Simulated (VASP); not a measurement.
# LuCd (Pm-3m) in VASP: single point with LDA

Aim: the single point of LuCd with LDA.

Program: VASP 6.6.1. These are calculated values, not measurements. Logs are shortened: lines on timing, memory, paths and dates and some standing lists are left out, and cuts for length are marked.

### 1 The cell of the first run

Symmetry: Pm-3m, No. 221, cubic system. The conventional cell has a = 3.641 Å, b = 3.641 Å, c = 3.641 Å, α = 90.00°, β = 90.00°, γ = 90.00°. Lu (site symmetry m-3m) has 8 Cd at 3.15 Å and 6 Lu at 3.64 Å within 4.1 Å. Cd (site symmetry m-3m) has 8 Lu at 3.15 Å and 6 Cd at 3.64 Å within 4.1 Å.

### 2 Single point, LDA

Contents of INCAR:

```
PREC = Accurate
ENCUT = 520
EDIFF = 1E-6
ISMEAR = 1
SIGMA = 0.1
LREAL = False
LASPH = True
NELM = 100
ALGO = Normal
ISIF = 2
LWAVE = False
LCHARG = True
GGA = CA
LELF = True
LVHAR = True
NBANDS = 26
```

Contents of KPOINTS:

```
Automatic mesh
0
Gamma
  6 6 6
```

Contents of POSCAR:

```
LuCd
1.0
    3.6409900000      0.0000000000      0.0000000000
    0.0000000000      3.6409900000      0.0000000000
    0.0000000000      0.0000000000      3.6409900000
Lu Cd
1 1
Direct
    0.5000000000      0.5000000000      0.5000000000
    0.0000000000      0.0000000000      0.0000000000
```

Potentials or basis: VASP PAW PBE potentials, release 64 (Lu, Cd).

Launch:

```sh
> cat potpaw_PBE.64/Lu/POTCAR potpaw_PBE.64/Cd/POTCAR > POTCAR
> mpirun -np 1 vasp_std > vasp.out
```

OUTCAR:

```text
PREC = Accurate
   ENCUT = 520
   EDIFF = 1E-6
   ISMEAR = 1
   LREAL = False
   LASPH = True
   NELM = 100
   ISIF = 2
   GGA = CA

 ion  position               nearest neighbor table
   1  0.500  0.500  0.500-   2 3.15   2 3.15   2 3.15   2 3.15   2 3.15   2 3.15   2 3.15   2 3.15

   2  0.000  0.000  0.000-   1 3.15   1 3.15   1 3.15   1 3.15   1 3.15   1 3.15   1 3.15   1 3.15

  LATTYP: Found a simple cubic cell.
 ALAT       =     3.6409900000

  Lattice vectors:

 A1 = (   3.6409900000,   0.0000000000,   0.0000000000)
 A2 = (   0.0000000000,   3.6409900000,   0.0000000000)
 A3 = (   0.0000000000,   0.0000000000,   3.6409900000)

Analysis of symmetry for initial positions (statically):
=====================================================================
 Subroutine PRICEL returns:
 Original cell was already a primitive cell.

 Routine SETGRP: Setting up the symmetry group for a
 simple cubic supercell.

 Subroutine GETGRP returns: Found 48 space group operations
 (whereof 48 operations were pure point group operations)
 out of a pool of 48 trial point group operations.

The static configuration has the point symmetry O_h .

Analysis of symmetry for dynamics (positions and initial velocities):
=====================================================================
 Subroutine PRICEL returns:
 Original cell was already a primitive cell.

 Routine SETGRP: Setting up the symmetry group for a
 simple cubic supercell.

 Subroutine GETGRP returns: Found 48 space group operations
 (whereof 48 operations were pure point group operations)
 out of a pool of 48 trial point group operations.

The dynamic configuration has the point symmetry O_h .

 Subroutine INISYM returns: Found 48 space group operations
 (whereof 48 operations are pure point group operations),
 and found     1 'primitive' translations

----------------------------------------------------------------------------------------

                                     Primitive cell

  volume of cell :      48.2679

  direct lattice vectors                    reciprocal lattice vectors
     3.640990000  0.000000000  0.000000000     0.274650576  0.000000000  0.000000000
     0.000000000  3.640990000  0.000000000     0.000000000  0.274650576  0.000000000
     0.000000000  0.000000000  3.640990000     0.000000000  0.000000000  0.274650576

  length of vectors
     3.640990000  3.640990000  3.640990000     0.274650576  0.274650576  0.274650576

  position of ions in fractional coordinates (direct lattice)
     0.500000000  0.500000000  0.500000000
     0.000000000  0.000000000  0.000000000

  ion indices of the primitive-cell ions
   primitive index   ion index
                 1           1
                 2           2

----------------------------------------------------------------------------------------

 KPOINTS: Automatic mesh

Automatic generation of k-mesh.
 Grid dimensions read from file:
 generate k-points for:    6    6    6

 Generating k-lattice:

  Cartesian coordinates                     Fractional coordinates (reciprocal lattice)
     0.045775096  0.000000000  0.000000000     0.166666667  0.000000000  0.000000000
     0.000000000  0.045775096  0.000000000     0.000000000  0.166666667  0.000000000
     0.000000000  0.000000000  0.045775096     0.000000000  0.000000000  0.166666667

  Length of vectors
     0.045775096  0.045775096  0.045775096

  Shift w.r.t. Gamma in fractional coordinates (k-lattice)
     0.000000000  0.000000000  0.000000000

 Subroutine IBZKPT returns following result:
 ===========================================

 Found     20 irreducible k-points:

 Following reciprocal coordinates:
            Coordinates               Weight
  0.000000  0.000000  0.000000      1.000000
  0.166667  0.000000  0.000000      6.000000
  0.333333  0.000000  0.000000      6.000000
  0.500000  0.000000  0.000000      3.000000
  0.166667  0.166667  0.000000     12.000000
  0.333333  0.166667  0.000000     24.000000
[... 12 lines left out ...]
  0.500000  0.500000  0.333333      6.000000
  0.500000  0.500000  0.500000      1.000000
   k-points           NKPTS =     20   k-points in BZ     NKDIM =     20   number of bands    NBANDS=     26
   number of dos      NEDOS =    301   number of ions     NIONS =      2
   total plane-waves  NPLWV =  21952
   dimension x,y,z NGX =    28 NGY =   28 NGZ =   28
   dimension x,y,z NGXF=    56 NGYF=   56 NGZF=   56
   ions per type =               1   1
   NGX,Y,Z   is equivalent  to a cutoff of  12.78, 12.78, 12.78 a.u.
   NGXF,Y,Z  is equivalent  to a cutoff of  25.57, 25.57, 25.57 a.u.
 SYSTEM =  unknown system
   PREC   = accura    normal or accurate (medium, high low for compatibility)
   ISTART =      0    job   : 0-new  1-cont  2-samecut
   ICHARG =      2    charge: 1-file 2-atom 10-const
   ISPIN  =      1    spin polarized calculation?
   LNONCOLLINEAR =      F non collinear calculations
   LSORBIT =      F    spin-orbit coupling
   LASPH  =      T    aspherical Exc in radial PAW
   ENCUT  =  520.0 eV  38.22 Ry    6.18 a.u.   6.77  6.77  6.77*2*pi/ulx,y,z
   NELM   =    100;   NELMIN=  2; NELMDL= -5     # of ELM steps
   EDIFF  = 0.1E-05   stopping-criterion for ELM
   LREAL  =      F    real-space projection
   EDIFFG = 0.1E-04   stopping-criterion for IOM
   NSW    =      0    number of steps for IOM
   IBRION =     -1    ionic relax: 0-MD 1-quasi-New 2-CG
   NFREE  =      0    steps in history (QN), initial steepest desc. (CG)
   ISIF   =      2    stress and relaxation
   ISYM   =      2    0-nonsym 1-usesym 2-fastsym
   POTIM  = 0.5000    time-step for ionic-motion
   TEBEG  =    0.0;   TEEND  =   0.0 temperature during run
   PSTRESS=    0.0 pullay stress
   NELECT =      37.0000    total number of electrons
   NUPDOWN=      -1.0000    fix difference up-down
   EMIN   =  10.00;   EMAX   =-10.00  energy-range for DOS
   EFERMI =   0.00;   METHOD = LEGACY
   ISMEAR =     1;   SIGMA  =   0.10  broadening in eV -4-tet -1-fermi 0-gaus
   EFERMI_NEDOS =   21; number of points for ismear=-14 and -15
   IALGO  =     38    algorithm
   IMIX   =      4    mixing-type and parameters
     AMIX     =   0.40;   BMIX     =  1.00
     AMIX_MAG =   1.60;   BMIX_MAG =  1.00
  volume/ion in A,a.u.               =      24.13       162.86
  Fermi-wavevector in a.u.,A,eV,Ry     =   1.498267  2.831314 30.542418  2.244804
  Thomas-Fermi vector in A             =   2.610048
   LORBIT       =      0    0 simple, 1 ext, 2 COOP (PROOUT), +10 PAW based schemes
   GGA     = CA    functional components
   LHFCALC =     F    Hartree Fock is set to
   AEXX    =    0.0000 exact exchange contribution
   IVDW    =     0    specifies the selected vdW correction
   LEPSILON=     F    determine dielectric tensor
   LRPA    =     F    only Hartree local field effects (RPA)
 non-spin polarized calculation
 Methfessel and Paxton  Order N= 1 SIGMA  =   0.10
  energy-cutoff  :      520.00
  volume of cell :       48.27
 maximum number of plane-waves:      1328
 NGX is ok and might be reduce to    28
   NGX = 13   NGY = 13   NGZ = 13

 number of electron      36.9999999 magnetization

 Free energy of the ion-electron system (eV)
  ---------------------------------------------------
  ext. energy  EPLUGINS =         0.00000000
  ---------------------------------------------------
  free energy    TOTEN  =        -7.34473134 eV

  energy without entropy =       -7.34301141  energy(sigma->0) =       -7.34415803

 E-fermi :   2.5375     XC(G=0): -11.4113

 val. band max:        2.5247181242   @ k =   0.1667   0.1667   0.0000
 cond. band min:       2.6052528194   @ k =   0.1667   0.1667   0.1667
 fundamental gap:      0.0805346952
 Fermi energy:         2.5375479418

 k-point     1 :       0.0000    0.0000    0.0000
  band No.  band energies     occupation
      1     -53.9203      2.00000
      2     -24.6970      2.00000
      3     -24.6970      2.00000
      4     -24.6970      2.00000
      5      -6.3257      2.00000
      6      -6.3257      2.00000
[... 18 lines left out ...]
     25       7.1124      0.00000
     26      10.6526      0.00000

 k-point     2 :       0.1667    0.0000    0.0000
  band No.  band energies     occupation
      1     -53.9190      2.00000
      2     -24.7397      2.00000
      3     -24.6939      2.00000
      4     -24.6939      2.00000
      5      -6.3067      2.00000
      6      -6.2418      2.00000
[... 18 lines left out ...]
     25       8.8673      0.00000
     26      11.9888      0.00000

 k-point     3 :       0.3333    0.0000    0.0000
  band No.  band energies     occupation
      1     -53.9165      2.00000
      2     -24.8237      2.00000
      3     -24.6876      2.00000
      4     -24.6876      2.00000
      5      -6.2684      2.00000
      6      -6.0797      2.00000
[... 18 lines left out ...]
     25      11.0093      0.00000
     26      11.8053      0.00000

 k-point     4 :       0.5000    0.0000    0.0000
  band No.  band energies     occupation
      1     -53.9153      2.00000
      2     -24.8651      2.00000
      3     -24.6845      2.00000
      4     -24.6845      2.00000
      5      -6.2491      2.00000
      6      -6.0741      2.00000
[... 18 lines left out ...]
     25      11.9472      0.00000
     26      12.9582      0.00000
[... 380 lines left out ...]
      1     -53.9081      2.00000
      2     -24.8344      2.00000
      3     -24.7913      2.00000
      4     -24.7910      2.00000
      5      -6.2631      2.00000
      6      -6.1826      2.00000
[... 18 lines left out ...]
     25      10.2600      0.00000
     26      10.5481      0.00000

 k-point    19 :       0.5000    0.5000    0.3333
  band No.  band energies     occupation
      1     -53.9069      2.00000
      2     -24.8300      2.00000
      3     -24.8300      2.00000
      4     -24.7873      2.00000
      5      -6.2549      2.00000
      6      -6.1928      2.00000
[... 18 lines left out ...]
     25       8.2801      0.00000
     26      11.3634      0.00000

 k-point    20 :       0.5000    0.5000    0.5000
  band No.  band energies     occupation
      1     -53.9057      2.00000
      2     -24.8262      2.00000
      3     -24.8262      2.00000
      4     -24.8262      2.00000
      5      -6.2101      2.00000
      6      -6.2101      2.00000
[... 18 lines left out ...]
     25       8.1028      0.00000
     26       8.4853      0.00000

------------------------ aborting loop because EDIFF is reached ----------------------------------------

  FORCE on cell =-STRESS in cart. coord.  units (eV):
  Direction    XX          YY          ZZ          XY          YZ          ZX
  --------------------------------------------------------------------------------------
  -------------------------------------------------------------------------------------
  Total       -1.2981231     -1.2981231     -1.2981231     -0.0000000     -0.0000000     -0.0000000
  in kB      -43.0891587    -43.0891587    -43.0891587     -0.0000000     -0.0000000     -0.0000000
  external PRESSURE =     -43.0891587 kB  Pullay stress =       0.0000000 kB

 VOLUME and BASIS-vectors are now :
 -----------------------------------------------------------------------------
  energy-cutoff  :      520.00
  volume of cell :       48.27
      direct lattice vectors                 reciprocal lattice vectors
     3.640990000  0.000000000  0.000000000     0.274650576  0.000000000  0.000000000
     0.000000000  3.640990000  0.000000000     0.000000000  0.274650576  0.000000000
     0.000000000  0.000000000  3.640990000     0.000000000  0.000000000  0.274650576

 POSITION                                       TOTAL-FORCE (eV/Angst)
 -----------------------------------------------------------------------------------
      1.82049      1.82049      1.82049         0.000000      0.000000      0.000000
      0.00000      0.00000      0.00000         0.000000      0.000000      0.000000
 -----------------------------------------------------------------------------------
    total drift:                                0.000000      0.000000      0.000000

  FREE ENERGIE OF THE ION-ELECTRON SYSTEM (eV)
  ---------------------------------------------------
  free  energy   TOTEN  =        -7.3447313418 eV

  energy  without entropy=       -7.3430114093  energy(sigma->0) =       -7.34415803
```

Wall time 28 s (1 thread of AMD EPYC 7R13, shared host); peak memory 0.13 GiB.

Results:

```yaml
Free_energy: -7.3447 eV
Pressure: -4.3 GPa
Band_gap_on_the_k_mesh: zero (an odd number of electrons rules out a gap without spin polarisation)
```

Caveat: the cell stands under tension; the PAW data sets were made with another functional, which shifts forces and pressure a little; spin-orbit coupling is left out, which moves the levels of the heavy elements.
